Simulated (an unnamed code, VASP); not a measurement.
# Co2CuS4 (Carrollite): VASP beside the unnamed code, part 2 of 2

Wanted: the spread between two codes on one cell, functional and k mesh. The cell is taken from a series of runs on this material, whose earlier steps may have relaxed, scaled, displaced or heated it; both programs get it as it stands.

VASP 6.6.1 and the unnamed code.

So far: The structure; VASP: relaxation of cell and atoms, PBE.

**3. The unnamed code: relaxation of cell and atoms, PBE**

Level of this step: the unnamed code beside VASP: Kohn-Sham DFT, plane waves, PBE (unnamed code).

The unnamed code runs on its PAW soft_1 files.

The same cell, functional, mesh and smearing now go to the unnamed code, which takes its cutoff from its data sets.

Input file input.yaml:

```yaml
crystal:
  lattice:
    - [0.0, 4.739, 4.739]
    - [4.739, 0.0, 4.739]
    - [4.739, 4.739, 0.0]
  atoms:
    - { symbol: Co, position: [0.125, 0.125, 0.125], spin: 2.0 }
    - { symbol: Co, position: [0.625, 0.125, 0.125], spin: 2.0 }
    - { symbol: Co, position: [0.125, 0.125, 0.625], spin: 2.0 }
    - { symbol: Co, position: [0.125, 0.625, 0.125], spin: 2.0 }
    - { symbol: Cu, position: [0.75, 0.75, 0.75], spin: 0.6 }
    - { symbol: Cu, position: [0.5, 0.5, 0.5], spin: 0.6 }
    - { symbol: S, position: [0.888, 0.888, 0.888] }
    - { symbol: S, position: [0.914, 0.362, 0.362] }
    - { symbol: S, position: [0.888, 0.888, 0.336] }
    - { symbol: S, position: [0.362, 0.914, 0.362] }
    - { symbol: S, position: [0.336, 0.888, 0.888] }
    - { symbol: S, position: [0.362, 0.362, 0.362] }
    - { symbol: S, position: [0.888, 0.336, 0.888] }
    - { symbol: S, position: [0.362, 0.362, 0.914] }
magnetization:
  spin_polarized: true
kpoints:
  mp_grid: { grid: [5, 5, 5] }
scf:
  occupations: { method: fermi_dirac, width: 0.05 }
hamiltonian:
  xc: pbe
  pseudopotentials: { kind: paw, paw: { folder: soft_1 } }
relax:
  f_tol: 0.01
  max_steps: 60
  cell: { stress_tol: 0.02 }
output:
  forces: true
  stress: true
```

Run with:

```bash
$ dft run input.yaml --threads 4 --pin off --max-ram 8192MiB --backend cpu --events-out ev --progress --plain --runs-dir out
```

Numbers of over 12 decimals in the logs are rounded to 6 here.

Output:

```text
Engine: dft, x86_64-unknown-linux-gnu
Pseudopotentials: kind: paw
Pseudopotential: Co, paw, valence charge 17, recommended cutoff 420 eV (normal), soft_1/Co.paw
Pseudopotential: Cu, paw, valence charge 19, recommended cutoff 420 eV (normal), soft_1/Cu.paw
Pseudopotential: S, paw, valence charge 6, recommended cutoff 420 eV (normal), soft_1/S.paw
Functional definition: PBE
  parameter kappa = 0.804
  parameter beta = 0.066725
  exchange = pbe_x(kappa = kappa, mu = beta*pi^2/3)
  correlation = pbe_c(beta = beta)
Crystal: 14 atoms, lattice volume = 212.858 Å³
Basis set: ecut = 420 eV, 4111 PW (Γ), exchange–correlation on 90×90×90 points (8 copies of the dense FFT grid, shifted against one another)
Bands: 98, of which v1, the nominal top of the filled ones, is band 77 counted from 1 (76 counted from 0)
Symmetry: 48 space group operations
Space group: Fd-3m (ITA 227), of the structure as read, at distance tolerance 6.0e-5 Å
Magnetic group: BNS 227.128 (UNI 1630), of the structure as read, at distance tolerance 6.0e-5 Å
k-points: 10 of 125
Non-local potential: Co, projectors of the file, l = 0: 3, l = 1: 2, l = 2: 3, l = 3: 1
Non-local potential: Cu, projectors of the file, l = 0: 3, l = 1: 2, l = 2: 3, l = 3: 1
Non-local potential: S, projectors of the file, l = 0: 2, l = 1: 2, l = 2: 1
PAW form: soft (Blöchl's): semilocal exchange-correlation on the pseudo side does not see the compensation charge
PAW one-centre angular grid: Co, 590 points (default); XC on 64 Gauss nodes
PAW one-centre angular grid: Cu, 590 points (default); XC on 64 Gauss nodes
PAW one-centre angular grid: S, 110 points (default); XC on 64 Gauss nodes
Initial density: superposition of atomic densities (chi_scale 0.1, normalization cell, long waves kept (reshape's long-wave potential 0.01 eV rms))
Starting moments: Σ|m| = 9.2 μB on 6 of 14 sites
Initial wavefunctions: pseudopotential atomic-orbital guess
Functional: x = pbe(κ = 0.804, μ = 0.219515), c = pbe(β = 0.066725)
SCF iter   1: F=—  HF=-40974.668667 eV  |F-HF|=—  |Δ(HF+E_count)|=         —  Δρ=1.72e-1 (↑1.72e-1 ↓1.41e-1)  dr2=1.82e2  dr2_m=1.67e0  M=5.514 μB ∫|m|=7.003 μB  β_m=0.30  ethr=3.10e-3  ⟨swp⟩=8.0  Hψ=8748  notcnv=0  defer=38
Mixer restart at iter 1: flushing history
preconditioner: auto → Kerker (q_TF=auto, 2.585 Å⁻¹)  [metal: Δε(μ)=0.003 eV  Ē_g=8.725 eV  σ=0.050 eV  W_gap=0.02  n_scr=58 (ndim 8)  ℏωp=26.2 eV  f_vac=0.003  D(μ)=19.21/eV (n_scr^D=258)]
spin=Collinear: Kerker preconditioning applied to the charge; magnetization (m = ρ↑ − ρ↓) channel mixes plain (no charge-response kernel on spin).
SCF iter   2: F=—  HF=-40982.542212 eV  |F-HF|=—  |Δ(HF+E_count)|=    7.87e0  Δρ=9.03e-2 (↑9.03e-2 ↓7.74e-2)  dr2=2.68e1  dr2_m=2.07e0  M=4.181 μB ∫|m|=5.908 μB  β_m=0.26  ethr=3.10e-3  ⟨swp⟩=4.0  Hψ=6204  notcnv=0  defer=185
SCF iter   3: F=—  HF=-40973.539982 eV  |F-HF|=—  |Δ(HF+E_count)|=    9.00e0  Δρ=4.51e-2 (↑4.25e-2 ↓4.51e-2)  dr2=4.45e0  dr2_m=2.12e0  M=3.723 μB ∫|m|=5.534 μB  β_m=0.49  ethr=3.10e-3  ⟨swp⟩=3.0  Hψ=4228  notcnv=0  defer=188
SCF iter   4: F=—  HF=-40975.694927 eV  |F-HF|=—  |Δ(HF+E_count)|=    2.15e0  Δρ=5.15e-2 (↑4.21e-2 ↓5.15e-2)  dr2=1.02e1  dr2_m=2.31e0  M=2.071 μB ∫|m|=4.259 μB  β_m=0.13  ethr=2.89e-3  ⟨swp⟩=2.1  Hψ=4044  notcnv=0  defer=183
SCF iter   5: F=—  HF=-40976.262437 eV  |F-HF|=—  |Δ(HF+E_count)|=   5.68e-1  Δρ=3.22e-2 (↑2.62e-2 ↓3.22e-2)  dr2=1.65e0  dr2_m=1.51e0  M=1.705 μB ∫|m|=3.464 μB  β_m=0.59  ethr=2.89e-3  ⟨swp⟩=2.0  Hψ=2680  notcnv=0  defer=183
SCF iter   6: F=—  HF=-40977.521270 eV  |F-HF|=—  |Δ(HF+E_count)|=    1.26e0  Δρ=7.55e-3 (↑7.55e-3 ↓6.51e-3)  dr2=9.69e-2  dr2_m=8.61e-2  M=0.673 μB ∫|m|=1.046 μB  β_m=0.69  ethr=1.07e-3  ⟨swp⟩=3.3  Hψ=3268  notcnv=0  defer=198
SCF iter   7: F=—  HF=-40977.598494 eV  |F-HF|=—  |Δ(HF+E_count)|=         —  Δρ=1.02e-2 (↑1.02e-2 ↓2.81e-3)  dr2=1.14e-1  dr2_m=7.53e-2  M=0.089 μB ∫|m|=0.192 μB  β_m=0.69  ethr=6.29e-5  ⟨swp⟩=2.6  Hψ=3459  notcnv=0  defer=222
Mixer restart at iter 7: flushing history
SCF iter   8: F=—  HF=-40977.610314 eV  |F-HF|=—  |Δ(HF+E_count)|=   1.18e-2  Δρ=9.24e-3 (↑3.89e-3 ↓9.24e-3)  dr2=2.44e-1  dr2_m=1.92e-2  M=0.039 μB ∫|m|=0.097 μB  β_m=0.62  ethr=6.29e-5  ⟨swp⟩=3.0  Hψ=3824  notcnv=0  defer=232
[...]
SCF 3 converged in 9 iterations: F = -40977.583832 eV  dr2 = 3.65e-9
relax step   3: F+E_penalty+E_count = -40977.58383154 eV  Δ(F+E_penalty+E_count) = -4.698e-5 eV  max|allowed force component| = 3.549e-5 eV/Å  Δτ_max = 0.0009 Å  P = +0.000 GPa  Ω = 213.076 Å³  energy of the carried Pulay correction = -1.002e-4 eV  (9 SCF iters, dr2 threshold 1.50e-8 eV, accepted)
Initial wavefunctions: pseudopotential atomic-orbital guess (no wavefunctions were taken with the density)
[...]
eigensolver tolerance schedule: the retry pair's looser diagonalisation over-reported the residual by 7659.82 of it (diagonalisation noise at an unbounded share of the residual, at the tolerance the schedule requests for it); recorded, not acted on — ethr = c·dr2/N_el stays at c = 1.0e-1
[...]
SCF iter   8: F=—  HF=-40977.584003 eV  |F-HF|=—  |Δ(HF+E_count)|=   2.30e-9  Δρ=3.03e-7 (↑3.03e-7 ↓3.03e-7)  dr2=8.66e-10  dr2_m=8.02e-16  M=-0.000 μB ∫|m|=0.000 μB  β_m=0.72  ethr=1.21e-12  ⟨swp⟩=2.0  Hψ=2832  notcnv=0
SCF iter   9: F=—  HF=-40977.584003 eV  |F-HF|=—  |Δ(HF+E_count)|=  5.68e-10  Δρ=5.03e-8 (↑5.02e-8 ↓5.03e-8)  dr2=2.34e-11  dr2_m=1.01e-16  M=-0.000 μB ∫|m|=0.000 μB  β_m=0.86  ethr=1.00e-12  ⟨swp⟩=2.0  Hψ=2374  notcnv=0
SCF iter  10: F=—  HF=-40977.584003 eV  |F-HF|=—  |Δ(HF+E_count)|=  2.91e-11  Δρ=6.28e-8 (↑6.23e-8 ↓6.28e-8)  dr2=3.02e-11  dr2_m=6.38e-16  M=-0.000 μB ∫|m|=0.000 μB  β_m=0.82  ethr=1.00e-12  ⟨swp⟩=1.0  Hψ=1960  notcnv=0
SCF iter  11: F=—  HF=-40977.584003 eV  |F-HF|=—  |Δ(HF+E_count)|=    0.00e0  Δρ=1.92e-8 (↑1.92e-8 ↓1.91e-8)  dr2=2.38e-12  dr2_m=3.40e-18  M=-0.000 μB ∫|m|=0.000 μB  β_m=0.89  ethr=1.00e-12  ⟨swp⟩=1.0  Hψ=1960  notcnv=0
SCF iter  12: F=-40977.584003 eV  HF=-40977.584003 eV  |F-HF|=2.18e-11  |Δ(HF+E_count)|=  1.46e-11  Δρ=9.08e-9 (↑9.05e-9 ↓9.08e-9)  dr2=5.03e-13  dr2_m=3.55e-18  M=-0.000 μB ∫|m|=0.000 μB  ethr=1.00e-12  ⟨swp⟩=5.0  Hψ=8048  notcnv=0
the starting moments were not kept: the SCF closed with an absolute magnetisation of 2.8e-9 μB, where they sum to 9.2 μB in size (6 sites). That is at most 0.1 of that sum. Measured as dr2_m measures the in/out step, that magnetisation stands 1.5e-18 eV from none, at or under the dr2_threshold of 2.2e-11 eV: it is no larger than a step whose dr2_m would equal this threshold.
SCF 4 converged in 12 iterations: F = -40977.584003 eV  dr2 = 5.03e-13
relax step   4: F+E_penalty+E_count = -40977.58400256 eV  Δ(F+E_penalty+E_count) = -1.710e-4 eV  max|allowed force component| = 3.381e-5 eV/Å  Δτ_max = 0.0000 Å  P = -0.001 GPa  Ω = 213.076 Å³  stress off target by 6.51e-4 GPa  SCF on the basis re-selected at this cell (its energy is not comparable with the rows above)  (12 SCF iters)
basis re-selected at this cell: Δ(F+E_penalty+E_count) = -1.710e-4 eV, ΔP = -0.001 GPa vs the last step (what re-selecting the basis moved, of the pressure what is left beyond the Pulay correction that the steps carried, after the strain that the cell walked since its last selection, with what the two solves' SCF thresholds leave and, on support functions, any second-order correction that the steps lacked; it is no m [...]
SCF converged after 12 iterations
Magnetization: -0.0000 μB (77.0000 up, 77.0000 down)
Absolute magnetization: 0.0000 μB (∫|ρ↑−ρ↓|, with the PAW one-centre terms)
Spin contamination: 0.0000 ħ² per cell (⟨S²⟩ above its minimum at these occupations)
Per-site moments (μB) at R_I (Å): [(-3.574719885441005e-10, 0.930148), (-3.574720392705258e-10, 0.930148), (-3.5747214889629944e-10, 0.930148), (-3.574724078260057e-10, 0.930148), (-1.625770382280259e-10, 0.933934), (-1.625767187328768e-10, 0.933934), (-8.319474767449556e-11, 0.930148), (-8.319498359199205e-11, 0.930148), (-8.319467301707707e-11, 0.930148), (-8.319478373619935e-11, 0.930148), (-8.319468211025157e-11, 0.930148), (-8.319491521529636e-11, 0.930148), (-8.319491754479939e-11, 0.930148), (-8.319487562834771e-11, 0.930148)]
Free energy (F): -40977.584003 eV
Harris-Foulkes:  -40977.584003 eV  (|F-HF|=2.18e-11)
Internal energy: -40977.504456 eV  (E = F + TS)
E sigma→0 (E₀):  -40977.544230 eV
Entropy (-TS):   -0.079546 eV (-5.682 meV/atom)
Fermi energy:    10.380998 eV
--- Per-component energies (eV) ---
  E_band       = -2325.224469
  E_kinetic    = 2545.990424
  E_local      = -27923.079259  (includes V_loc(G=0)·N_el)
  E_nonlocal   = 3792.876659
  E_hartree    = 12177.820969
  E_xc         = -1220.220456
  E_vxc        = -1318.080302  (∫ρ·V_xc dr)
  E_paw        = -14784.658033  (= ΣΔE_a)
  E_vpaw       = -3778.575708  (= ΣTr[D̂ρ^β])
  E_aug_tail   = 0.001698  (compensation charges beyond the density's cutoff)
  E_ewald      = -15566.236460
  E_smearing   = -0.079546  (= −TS)
  E_closure    = 0.000000  (closes the sum)
  Σ components = -40977.584003   (vs F -40977.584003, Δ=0.00e0)
--- Forces (eV/Å), atoms counted from 1 ---
  atom   1  Co     0.00000000     0.00000000     0.00000000
  atom   2  Co    -0.00000000     0.00000000     0.00000000
  atom   3  Co     0.00000000    -0.00000000     0.00000000
  atom   4  Co    -0.00000000     0.00000000     0.00000000
  atom   5  Cu     0.00000000     0.00000000     0.00000000
  atom   6  Cu    -0.00000000    -0.00000000    -0.00000000
  atom   7  S     -0.00003381    -0.00003381    -0.00003381
  atom   8  S      0.00003381    -0.00003381    -0.00003381
  atom   9  S      0.00003381     0.00003381    -0.00003381
  atom  10  S     -0.00003381     0.00003381    -0.00003381
  atom  11  S     -0.00003381     0.00003381     0.00003381
  atom  12  S      0.00003381     0.00003381     0.00003381
  atom  13  S      0.00003381    -0.00003381     0.00003381
  atom  14  S     -0.00003381    -0.00003381     0.00003381
  max |Σ_I F_I| component: 4.91e-18 eV/Å
--- Stress (GPa, compression-positive) ---
       -0.000651       0.000000       0.000000
        0.000000      -0.000651       0.000000
        0.000000       0.000000      -0.000651
  P = ⅓ Tr σ = -0.0007 GPa (-0.007 kbar)
--- Relaxed structure (3 steps of the walk, 3 accepted, 1 SCFs on fresh bases) ---
  F+E_penalty+E_count = -40977.58400256 eV   max|allowed force component| = 3.381e-5 eV/Å   (the final SCF, on the basis selected at the relaxed cell)
  cell:  # Å, volume = 213.0757 Å³
    - [0, 4.740615, 4.740615]
    - [4.740615, 0, 4.740615]
    - [4.740615, 4.740615, 0]
  atoms:
    - { symbol: Co, position: [0.125, 0.125, 0.125] }
    - { symbol: Co, position: [0.625000, 0.125, 0.125000] }
    - { symbol: Co, position: [0.125, 0.125, 0.625000] }
    - { symbol: Co, position: [0.125, 0.625000, 0.125000] }
    - { symbol: Cu, position: [0.75, 0.75, 0.75] }
    - { symbol: Cu, position: [0.5, 0.5, 0.5] }
    - { symbol: S, position: [0.887869, 0.887869, 0.887869] }
    - { symbol: S, position: [0.913607, 0.362131, 0.362131] }
    - { symbol: S, position: [0.887869, 0.887869, 0.336393] }
    - { symbol: S, position: [0.362131, 0.913607, 0.362131] }
    - { symbol: S, position: [0.336393, 0.887869, 0.887869] }
    - { symbol: S, position: [0.362131, 0.362131, 0.362131] }
    - { symbol: S, position: [0.887869, 0.336393, 0.887869] }
    - { symbol: S, position: [0.362131, 0.362131, 0.913607] }
```

It took 19 s on 4 threads of Intel Xeon 6975P-C (Granite Rapids), shared host; peak memory 1 GiB.

**4. Differences**

Known differences besides the potentials themselves: the data sets hold 154 valence electrons in the unnamed code (on its PAW soft_1 files) and 106 in VASP; the cutoff is 420 eV in the unnamed code and 600 eV in VASP; the unnamed code adds a Pulay correction to the stress that steers its cell, VASP none. Total energies have different zeros and are not compared.

Both answers:

```
                                         quantity  unnamed   VASP  difference
                                      volume (Å³)  213.08  213.00     +0.04 %
edge a after relaxation, in the typed setting (Å)   6.704   6.703     +0.01 %
```

**5. Summary of results**

| Property | Result |
| --- | --- |
| difference in volume (relaxation of cell and atoms, PBE) | 0.036 % |

**Reading.** The difference in volume is 0.036 % (relaxation of cell and atoms, PBE), within the 1.2 % picked in this series as the mark of a large difference, as far as the stopping tolerances let one tell. The data sets hold unlike numbers of valence electrons (154 in the unnamed code and 106 in VASP), so part of the differences may come from the potentials. 2 further pairs of this series are not shown here. How closely two codes agree says nothing of how well the functional describes the real material.

[Lines on the potential files, build, host, timing and source positions are cut from VASP's logs without a mark.]

[Logs are printed without paths, hosts, clocks, repeated set-up lines and the standing remarks that a program may print on its own settings, such as how far it seeks lower states.]

[Hosts, paths, dates, database ids (printed as entryN), source tags and the programs' standing remarks are cut or masked in the printed files.]

[VASP runs that did not converge can be left out without a line of their own.]
